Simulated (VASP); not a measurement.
# Formation energies of nickel silicides, part 2 of 2

How stable are these compounds against their elements: Ni3Si, NiSi, NiSi2 and Ni2Si?

VASP 6.6.1, plane waves and PAW; the level of theory is named at each step.

So far. Step 3 (Density of states, r2SCAN): The run ends at a pressure of 0.08 GPa.

## 5. Reference Si, r2SCAN

Level: r2SCAN; plane waves and PAW (Si).

System, named by how it was started: Si. It takes space group Fd-3m (No. 227, cubic). The conventional cell has a = 5.430 Å, b = 5.430 Å, c = 5.430 Å, α = 90.00°, β = 90.00°, γ = 90.00°. Nearest to Si lie 4 Si at 2.35 Å.

The input, INCAR:

```
SYSTEM = Si
PREC = Accurate
ENCUT = 450
EDIFF = 1E-07
NELM = 120
ISMEAR = 0
SIGMA = 0.05
LREAL = .FALSE.
ALGO = Normal
METAGGA = R2SCAN
LASPH = .TRUE.
NBANDS = 10
LORBIT = 11
LWAVE = .FALSE.
LCHARG = .FALSE.
KPAR = 2
IBRION = 2
NSW = 40
ISIF = 3
EDIFFG = -0.005
POTIM = 0.4
```

The input, POSCAR:

```
Si
1.0
    0.0000000000      2.7150000000      2.7150000000
    2.7150000000      0.0000000000      2.7150000000
    2.7150000000      2.7150000000      0.0000000000
Si
2
Direct
    0.0000000000      0.0000000000      0.0000000000
    0.2500000000      0.2500000000      0.2500000000
```

The input, KPOINTS:

```
Automatic mesh
0
Gamma
13 13 13
0 0 0
```

The projector-augmented-wave data sets are Si (PBE family, release 64).

The run is started by

```bash
mpirun -np 2 vasp_std
```

Log:

```text
[banner, memory and clock lines left out]
running    2 mpi-ranks, on    1 nodes
[...]
[... a notice as in an earlier step ...]

 LDA part: xc-table for (None), standard interpolation
 POSCAR, INCAR and KPOINTS ok, starting setup
[...]
entering main loop
       N       E                     dE             d eps       ncg     rms          rms(c)
DAV:   1    -0.288176710028E+01   -0.28818E+01   -0.30554E+03  1680   0.562E+02
DAV:   2    -0.183006876827E+02   -0.15419E+02   -0.14863E+02  2358   0.810E+01
DAV:   3    -0.187144247690E+02   -0.41374E+00   -0.41261E+00  2086   0.117E+01
DAV:   4    -0.187174845645E+02   -0.30598E-02   -0.30594E-02  2100   0.125E+00
[...]
DAV:  10    -0.175506641859E+02   -0.14895E-04   -0.61556E-06  1932   0.202E-02    0.970E-03
DAV:  11    -0.175506676854E+02   -0.34995E-05   -0.14076E-06  1990   0.851E-03    0.242E-03
DAV:  12    -0.175506676588E+02    0.26574E-07   -0.50429E-08  1096   0.153E-03
   1 F= -.17550668E+02 E0= -.17550668E+02  d E =-.175507E+02
[...]
N       E                     dE             d eps       ncg     rms          rms(c)
DAV:   1    -0.175510842190E+02   -0.41653E-03   -0.11708E-02  1814   0.517E-01    0.114E-01
DAV:   2    -0.175510282775E+02    0.55942E-04   -0.34666E-04  1904   0.110E-01    0.759E-02
DAV:   3    -0.175509583535E+02    0.69924E-04   -0.14618E-04  1792   0.592E-02    0.241E-02
DAV:   4    -0.175509577935E+02    0.55993E-06   -0.31911E-06  2096   0.133E-02    0.206E-02
DAV:   5    -0.175509542096E+02    0.35840E-05   -0.73482E-07  1850   0.572E-03    0.242E-03
DAV:   6    -0.175509543659E+02   -0.15631E-06   -0.19303E-08   938   0.118E-03    0.803E-04
DAV:   7    -0.175509544541E+02   -0.88192E-07   -0.22748E-09   894   0.449E-04
   2 F= -.17550954E+02 E0= -.17550954E+02  d E =-.286795E-03
 trial-energy change:   -0.000287  1 .order   -0.000298   -0.001031    0.000436
 step:   0.6936(harm=  0.7029)  dis= 0.00000  next Energy=   -17.551021 (dE=-0.354E-03)
[...]
N       E                     dE             d eps       ncg     rms          rms(c)
DAV:   1    -0.175510310568E+02   -0.76691E-04   -0.11007E-03  1810   0.159E-01    0.350E-02
DAV:   2    -0.175510260900E+02    0.49668E-05   -0.32235E-05  1896   0.338E-02    0.233E-02
DAV:   3    -0.175510201286E+02    0.59614E-05   -0.13846E-05  1782   0.182E-02    0.747E-03
DAV:   4    -0.175510205607E+02   -0.43207E-06   -0.29859E-07  1972   0.407E-03    0.633E-03
DAV:   5    -0.175510217007E+02   -0.11400E-05   -0.63599E-08   910   0.175E-03    0.957E-04
DAV:   6    -0.175510216422E+02    0.58456E-07   -0.52713E-09   870   0.608E-04
   3 F= -.17551022E+02 E0= -.17551022E+02  d E =-.353983E-03
[...]
reached required accuracy - stopping structural energy minimisation
```

The job ended after 59 s (2 MPI ranks of Intel Xeon 6975P-C (Granite Rapids), shared host; peak memory 0.3 GiB).

From OUTCAR (step 5):

```text
   k-points           NKPTS =     84   k-points in BZ     NKDIM =     84   number of bands    NBANDS=     10

   ENCUT  =  450.0 eV  33.07 Ry    5.75 a.u.   6.64  6.64  6.64*2*pi/ulx,y,z

   NELECT =       8.0000    total number of electrons

 E-fermi :   5.9541

 k-point     1 :       0.0000    0.0000    0.0000
  band No.  band energies     occupation
      1      -6.8038      2.00000
      2       5.6872      2.00000
      3       5.6872      2.00000
      4       5.6872      2.00000
      5       8.4435      0.00000
      6       8.4435      0.00000
      7       8.4435      0.00000
      8       9.6149      0.00000
      9      13.8118      0.00000
    ...

  Total        0.0012895      0.0012895      0.0012895      0.0000000      0.0000000      0.0000000
  in kB        0.0513407      0.0513407      0.0513407      0.0000000      0.0000000      0.0000000
  external PRESSURE =       0.0513407 kB  Pullay stress =       0.0000000 kB

 POSITION                                       TOTAL-FORCE (eV/Angst)
 -----------------------------------------------------------------------------------
      0.00000      0.00000      0.00000        -0.000000     -0.000000     -0.000000
      1.35992      1.35992      1.35992         0.000000      0.000000      0.000000
 -----------------------------------------------------------------------------------
    total drift:                                0.000000      0.000000     -0.000000

  FREE ENERGIE OF THE ION-ELECTRON SYSTEM (eV)
  ---------------------------------------------------
  free  energy   TOTEN  =       -17.5510216422 eV

  energy  without entropy=      -17.5510216422  energy(sigma->0) =      -17.55102164

[... 1 part as in an earlier step ...]

[... 15 further parts left out ...]
```

This run gave:

```
energy(sigma→0) of the program : -17.5510 eV
stress, compression positive   : xx, yy, zz 0.01, 0.01, 0.01 GPa
volume                         : 40.241 Å³
ionic steps                    : 3
```

By hand, from the ends of the relaxations: [-68.2564 − 2 × (-8.7755) − 4 × (-11.9419)] / 6 = -0.490 eV/atom.

## 6. The whole series

Notes on database entries: that of Fm-3m Si2Ni differs from later determinations by our own check (0.1 to 0.3 % short, probably kX units).

The other members went through these steps as far as the tables show, with one cutoff; 12 runs are not shown, of which 2 ended short or failed. The session took 6.3 core hours (wall time by ranks) on a shared machine.

Begun without a formation energy, since its run or a reference did not finish: Ni2Si (Pnma).

Spin-polarised: Ni, SiNi3, SiNi2, SiNi and Si2Ni; all else ran without spin. No compound in the table ends with a moment.

| compound | space group | atoms | volume (Å³/atom) | formation energy (eV/atom) | gap on the mesh (eV) |
| --- | --- | --- | --- | --- | --- |
| Ni3Si | Pm-3m | 4 | 10.403 | -0.443 | 0.000 |
| NiSi | Pnma | 8 | 11.892 | -0.478 | 0.000 |
| NiSi2 | Fm-3m | 3 | 13.007 | -0.347 | 0.000 |
| Ni2Si | P6_3/mmc | 6 | 10.649 | -0.490 | 0.000 |

Height above the convex hull of these phases:

```
compound  space group  share of Si  above the hull (meV/atom)
   Ni3Si        Pm-3m        0.250                          0
    NiSi         Pnma        0.500                          0
   NiSi2        Fm-3m        0.667                          0
   Ni2Si     P6_3/mmc        0.333                          0
```

## 7. What came out

```yaml
ni3si_pm_3m: -0.44 eV/atom
nisi_pnma: -0.48 eV/atom
nisi2_fm_3m: -0.35 eV/atom
ni2si_p6_3_mmc: -0.49 eV/atom
```

What this shows: Ni2Si (P6_3/mmc) has the lowest formation energy per atom (-0.49 eV) and NiSi2 the highest (-0.35 eV). Among the phases in the table, Ni3Si, NiSi, NiSi2 and Ni2Si (P6_3/mmc) lie on the hull; phases left out could lower it. Elements and compounds start from ASE's table, typed cells or database entries, forms which need not be the lowest. Static energies: no zero-point or thermal terms. The meshes of the relaxations leave a few meV per atom open.

[Lines on the potential files, build, host, timing and source positions are cut from VASP's logs without a mark.]

[Logs are printed without paths, hosts, clocks, repeated set-up lines and the standing remarks that a program may print on its own settings, such as how far it seeks lower states.]

[Hosts, paths, dates, database ids (printed as entryN), source tags and the programs' standing remarks are cut or masked in the printed files.]

[In band tables of VASP the shares of atoms and orbitals are scaled to a sum of 1 inside the atoms' spheres.]
